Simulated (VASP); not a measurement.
# Al16N15 (a cell with a defect) in VASP: further runs, part 2 of 3

VASP 6.6.1. The steps go on from the part before.

## Step 3: Single point, PBE

Input file INCAR:

```
SYSTEM = Al16N15
PREC = Accurate ; ENCUT = 520
EDIFF = 1E-6 ; ISMEAR = -1
SIGMA = 0.01 ; LREAL = Auto
LASPH = .TRUE. ; NELM = 120
ALGO = Normal ; ISIF = 2
LWAVE = .FALSE. ; LCHARG = .FALSE.
GGA = PE ; NBANDS = 82
NELECT = 120.0 ; GGA_COMPAT = .FALSE.
```

Input file KPOINTS:

```
Automatic mesh
0
Gamma
  1 1 1
  0.25 0.25 0.25
```

Input file POSCAR:

```
Al16N15
1.0
    6.2604124000      0.0000000600      0.0000000000
   -3.1302062500      5.4216761500      0.0000000000
    0.0000000000      0.0000000000     10.0361163400
Al N
16 15
Direct
    0.3557567517      0.2091268902      0.2598808380
    0.1593981381      0.3296475353      0.5035982169
    0.3405301500      0.1778992117      0.7476228891
    0.1644004808      0.3322925240      0.9963891041
    0.3543577051      0.6459400472      0.2608678707
    0.1663286248      0.8334649000      0.5084657053
    0.3394770996      0.6613811889      0.7472528573
    0.1669018801      0.8338086342      0.9402192204
    0.8337783061      0.1666509910      0.2542806706
    0.6703091517      0.3302334197      0.5037873725
    0.8341755647      0.1662243308      0.7515458753
    0.6684301457      0.3318911670      0.9964056598
    0.7913313713      0.6447318831      0.2597791577
    0.6705671928      0.8406607983      0.5034843528
    0.8227623905      0.6601984926      0.7473271955
    0.6683417393      0.8363111850      0.9964540066
    0.3301249195      0.1634508376      0.4400537207
    0.1655907887      0.3309629945      0.1895107832
    0.3353158864      0.1724743349      0.9417922713
    0.1676613110      0.3313214239      0.6896786982
    0.3293769992      0.6699196285      0.4406624123
   -0.1636942127      0.6700357039      0.4399860531
    0.3349185135      0.6660147720      0.9414211530
    0.1683758941      0.8322051131      0.7011284837
    0.8322711096      0.1679766393      0.4396986623
    0.6687822066      0.3314154271      0.1894578715
    0.8328306993      0.1676798235      0.9412924667
    0.6694789498      0.3310702324      0.6899084241
    0.6693692272      0.8348291621      0.1895625537
    0.8279602840      0.6650269041      0.9418607592
    0.6691629468      0.8330519443      0.6894496137
```

Potentials or basis: VASP PAW PBE potentials, release 64 (Al, N).

On the command line:

```sh
cat potpaw_PBE.64/Al/POTCAR potpaw_PBE.64/N/POTCAR > POTCAR
mpirun -np 1 vasp_std > vasp.out
```

OUTCAR:

```text
SYSTEM = Al16N15
   PREC = Accurate
   ENCUT = 520
   EDIFF = 1E-6
   ISMEAR = -1
   LREAL = Auto
   LASPH = .TRUE.
   NELM = 120
   ISIF = 2
   GGA = PE
   NELECT = 120.0

 ion  position               nearest neighbor table
   1  0.356  0.209  0.260-  17 1.83  18 1.85  26 1.85  13 2.73   5 2.74  10 2.99   2 3.00   9 3.13
                             9 3.14  12 3.15   4 3.15   6 3.22
   2  0.159  0.330  0.504-  20 1.87  25 1.89  17 1.93  21 1.95   5 2.99   1 3.00   7 3.04   3 3.04
                            11 3.05  14 3.06   9 3.06  10 3.06   6 3.13   6 3.13  10 3.20  14 3.20
   3  0.341  0.178  0.748-  20 1.86  28 1.88  24 1.93  19 1.95   8 2.69  15 3.02   7 3.03  10 3.03
                             6 3.04   2 3.04  12 3.07   4 3.07  11 3.13  11 3.13   7 3.23  15 3.24
   4  0.164  0.332  0.996-  19 1.88  27 1.88  23 1.89  18 1.94  11 3.04   7 3.07   3 3.07  12 3.10
                            16 3.11   9 3.15   1 3.15  16 3.16  12 3.16   5 3.16   8 3.18   8 3.18
   5  0.354  0.646  0.261-  21 1.82  18 1.86  29 1.86   1 2.74  13 2.74  14 2.99   2 2.99   9 3.14
                             9 3.14   4 3.16  16 3.16   6 3.21
   6  0.166  0.833  0.508-  21 1.90  17 1.92  22 1.92  24 1.93  15 3.04   7 3.04   3 3.04  14 3.13
                            10 3.13   2 3.13   2 3.13  10 3.13  14 3.13   5 3.21  13 3.22   1 3.22
   7  0.339  0.661  0.747-  31 1.88  20 1.88  24 1.91  23 1.95   8 2.69  15 3.03   3 3.03  14 3.04
[... 715 lines left out ...]

------------------------ aborting loop because EDIFF is reached ----------------------------------------

  FORCE on cell =-STRESS in cart. coord.  units (eV):
  Direction    XX          YY          ZZ          XY          YZ          ZX
  --------------------------------------------------------------------------------------
  -------------------------------------------------------------------------------------
  Total      -22.9576307    -24.7739232    -23.3079680     -1.6295207     -0.0815596      0.0512764
  in kB     -107.9780409   -116.5207215   -109.6258036     -7.6642252     -0.3836044      0.2411716
  external PRESSURE =    -111.3748553 kB  Pullay stress =       0.0000000 kB

 VOLUME and BASIS-vectors are now :
 -----------------------------------------------------------------------------
  energy-cutoff  :      520.00
  volume of cell :      340.65
      direct lattice vectors                 reciprocal lattice vectors
     6.260412400  0.000000060  0.000000000     0.159733885  0.092222403  0.000000000
    -3.130206250  5.421676150  0.000000000    -0.000000002  0.184444804  0.000000000
     0.000000000  0.000000000 10.036116340     0.000000000  0.000000000  0.099640136

 POSITION                                       TOTAL-FORCE (eV/Angst)
 -----------------------------------------------------------------------------------
      1.57257      1.13382      2.60819        -0.006398     -0.054947      0.068298
     -0.03397      1.78724      5.05417        -0.074046      0.024837      0.015445
      1.57500      0.96451      7.50323         0.072030     -0.083951     -0.015084
     -0.01093      1.80158      9.99988        -0.126384      0.084326      0.006202
      0.19650      3.50208      2.61810         0.116469     -0.070115     -0.110460
     -1.56763      4.51878      5.10302        -0.122640      0.092324     -0.003991
[... 23 lines left out ...]
      3.10170      3.60556      9.45262         0.190251     -0.034183     -0.058208
      1.58161      4.51654      6.91940        -0.183348      0.100948      0.026733
 -----------------------------------------------------------------------------------
    total drift:                                0.008015     -0.001182     -0.015800

  FREE ENERGIE OF THE ION-ELECTRON SYSTEM (eV)
  ---------------------------------------------------
  free  energy   TOTEN  =      -248.8882336967 eV

  energy  without entropy=     -248.8882336967  energy(sigma->0) =     -248.88823370
```

Wall time 4.8 min (1 thread of Intel Xeon Platinum 8375C at 2.90GHz (Ice Lake), shared host); peak memory 0.46 GiB.

What came out:

- Free energy: -248.8882 eV
- Largest force: 0.282 eV/Å

Forces on the atoms (eV/Å):
```
Al  -0.006 -0.055  0.068
Al  -0.074  0.025  0.015
Al   0.072 -0.084 -0.015
Al  -0.126  0.084  0.006
Al   0.116 -0.070 -0.110
Al  -0.123  0.092 -0.004
Al   0.138 -0.102 -0.016
Al  -0.198  0.081 -0.003
Al   0.100 -0.058  0.006
Al  -0.113  0.034 -0.006
Al   0.162 -0.076  0.002
Al  -0.106  0.072  0.005
Al   0.044  0.016  0.054
Al  -0.111  0.066  0.003
Al   0.106 -0.029  0.037
Al  -0.112  0.052  0.005
N    0.144 -0.072  0.035
N   -0.138  0.165 -0.004
N    0.143 -0.129 -0.039
N   -0.202  0.121  0.005
N    0.165 -0.053 -0.051
N    0.164 -0.092  0.039
N    0.223 -0.146  0.093
N   -0.172  0.100  0.001
N    0.154 -0.097 -0.008
N   -0.032  0.032 -0.049
N    0.175 -0.095  0.000
N   -0.186  0.112 -0.035
N   -0.214  0.039 -0.001
N    0.190 -0.034 -0.058
N   -0.183  0.101  0.027
```

Levels at points of the mesh, in eV from the Fermi level:
```
           k point  band 56  band 57  band 58  band 59  band 60  band 61  band 62  band 63  band 64  band 65
(0.25, 0.25, 0.25)    -0.64    -0.56    -0.46    -0.39    -0.28     1.44     3.82     4.37     4.65     5.37
```

Caveat: the k points lie up to 1.16 Å⁻¹ apart; the cell carries a net charge on a neutralising background, which shifts energy and pressure; the cell is charged against a uniform background, so pressure and absolute levels hang on convention.

## Step 4: Single point, PBE

Input file INCAR:

```
ALGO = Normal
EDIFF = 1E-6
ENCUT = 520
GGA = PE
GGA_COMPAT = False
ISIF = 2
ISMEAR = -1
LASPH = True
LCHARG = False
LREAL = Auto
LWAVE = False
NBANDS = 82
NELECT = 120.0
NELM = 120
PREC = Accurate
SIGMA = 0.01
```

KPOINTS is that of step 3.

Input file POSCAR:

```
Al16N15
1.0
    6.2604124000      0.0000000600      0.0000000000
   -3.1302062500      5.4216761500      0.0000000000
    0.0000000000      0.0000000000     10.0361163400
Al N
16 15
Direct
    0.3309680018      0.1670708384      0.2468256561
    0.1656426505      0.3323638189      0.5047522197
    0.3293633247      0.1690394179      0.7542389649
    0.1652516859      0.3327856442      1.0019851962
    0.3312376975      0.6630095344      0.2467857004
    0.2082001257      0.8544643500      0.5103370494
    0.3287543393      0.6581108649      0.7540411792
    0.1770405062      0.8392400917      0.9980530975
    0.8352543992      0.1669321304      0.2468798603
    0.6437789876      0.2899265684      0.5102453804
    0.8397391950      0.1692312348      0.7539244010
    0.6593118856      0.3214450499      0.9977887522
    0.8328946836      0.6656411874      0.1906366900
    0.6448336951      0.8529185133      0.5112713749
    0.8325933371      0.6651033463      0.7588902661
    0.6604061391      0.8381389509      0.9976919020
    0.3304683836      0.1674325347      0.4398615810
    0.1666660359      0.3314369837      0.1917292441
    0.3301838386      0.1681863606      0.9403437226
    0.1670715367      0.3309662806      0.6901300030
    0.3297957610      0.6641049522      0.4399246532
    0.1715484728      0.8340217794      0.1921923715
    0.3303655343      0.6663035342      0.9401219237
    0.1626835007      0.8289418006      0.6905116247
    0.8337932009      0.1679069212      0.4399748718
    0.6641407023      0.3267253357      0.1922952001
    0.8320397131      0.1677827898      0.9398878690
    0.6692099566      0.3351144387      0.6903924551
    0.6649973463      0.8335245107      0.1918561857
    0.8312931035      0.6670968258      0.9516255767
    0.6689913273      0.8281306068      0.6910809685
```

On the command line:

```sh
cat potpaw_PBE.64/Al/POTCAR potpaw_PBE.64/N/POTCAR > POTCAR
mpirun -np 1 vasp_std > vasp.out
```

It took 4.8 min on 1 thread of Intel Xeon Platinum 8375C at 2.90GHz (Ice Lake), shared host; peak memory 0.46 GiB.

The run converged. Its results:

```yaml
Free_energy: -248.8883 eV
Largest_force: 0.287 eV/Å
```

Forces on the atoms (eV/Å):
```
Al   0.114 -0.052  0.006
Al  -0.101  0.058 -0.010
Al   0.088 -0.078 -0.009
Al  -0.150  0.103  0.006
Al   0.138 -0.070  0.009
Al  -0.045 -0.041  0.065
Al   0.057 -0.052  0.016
Al  -0.115  0.020 -0.014
Al   0.108 -0.069  0.005
Al  -0.008  0.048  0.043
Al   0.111 -0.057  0.000
Al  -0.082  0.082  0.037
Al   0.169 -0.136 -0.002
Al  -0.118  0.062 -0.110
Al   0.142 -0.060  0.003
Al  -0.156  0.067 -0.014
N    0.045 -0.010 -0.042
N   -0.169  0.102 -0.003
N    0.190 -0.104 -0.034
N   -0.161  0.085 -0.002
N    0.215 -0.029 -0.001
N   -0.182  0.059 -0.038
N    0.206 -0.115  0.003
N   -0.140  0.084  0.035
N    0.142 -0.164  0.004
N   -0.126  0.141 -0.056
N    0.185 -0.104  0.024
N   -0.162  0.094  0.047
N   -0.242  0.123  0.093
N    0.174 -0.100 -0.011
N   -0.125  0.113 -0.052
```

Levels at points of the mesh, in eV from the Fermi level:
```
           k point  band 58  band 59  band 60  band 61  band 62  band 63
(0.25, 0.25, 0.25)    -0.46    -0.39    -0.28     1.45     3.82     4.37
```

Caveat: the k points lie up to 1.16 Å⁻¹ apart; the cell carries a net charge on a neutralising background, which shifts energy and pressure; the cell is charged against a uniform background, so pressure and absolute levels hang on convention.

[end of part 2 of 3]
